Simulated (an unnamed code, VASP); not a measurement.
# Two plane-wave programs on BaCuSeO

```
Ba Se Cu O
1.0
     4.30966    0.00000    0.00000
     0.00000    4.30966    0.00000
     0.00000    0.00000    9.78156
Ba Se Cu O
2 2 2 2
Cartesian
  2.1548 0.0000 3.5192
  0.0000 2.1548 6.2624
  0.0000 2.1548 1.2747
  2.1548 0.0000 8.5069
  0.0000 0.0000 0.0000
  2.1548 2.1548 0.0000
  0.0000 0.0000 4.8908
  2.1548 2.1548 4.8908
```

The cell comes from a database or a generator and needn't be the stable form of this composition.

Alike in both runs: task single point; functional PBEsol; k mesh 6 × 6 × 3; occupations gaussian, width 0.02 eV; no spin polarisation.

|  | VASP | unnamed code |
| --- | --- | --- |
| version | VASP 6.6.1 | unnamed code |
| potentials or method | VASP PAW PBE potentials, release 54 (Ba_sv, Se, Cu, O) | unnamed-code PAW |
| plane-wave cutoff (eV) | 520 | 420 |
| valence electrons in the cell | 66 | 102 |

The unnamed code gave:

```
gap on the k mesh at the Fermi level (eV)       : none
pressure (GPa)                                  : -4.5
largest component of the traceless stress (GPa) : 0.73
rms of the force components (eV/Å)              : 0.237
```

**Question.** What did VASP give for the same quantities?

**Answer.** gap on the k mesh at the Fermi level (eV): none; pressure (GPa): -3.4; largest component of the traceless stress (GPa): 0.59; rms of the force components (eV/Å): 0.152.

Atom by atom the forces differ by 0.096 eV/Å (rms over components). A gap of «none» marks a metal or a gap that the smearing closes. The two sets of potentials don't hold the same shells in valence.

Caveats: the run has no spin polarisation; semilocal functionals often make such compounds metallic where correlation or magnetic order opens a gap, which also shifts bond lengths; the PAW data sets were made with another functional, which shifts forces and pressure a little (VASP); the PAW data sets come from PBE, with cores solved anew for the run's functional, which leaves a small shift of forces and pressure (unnamed code). Spin-orbit coupling is left out, which matters for the levels of Ba. With open d or f shells a metallic result of PBEsol can be an artefact of self-interaction; +U or a hybrid may open a gap.

Cost of the runs:

- unnamed code: 12 s of wall time on 4 threads of an Arm Neoverse N1, started by `dft run input.yaml --threads 4 --pin off --max-ram 11264MiB --backend cpu --events-out ev --progress --plain --runs-dir out`.

Each run was timed once on a shared host, so it is rough. A run may also have computed things that aren't shown. The unnamed code was a development build. These times show the scale of the cost.
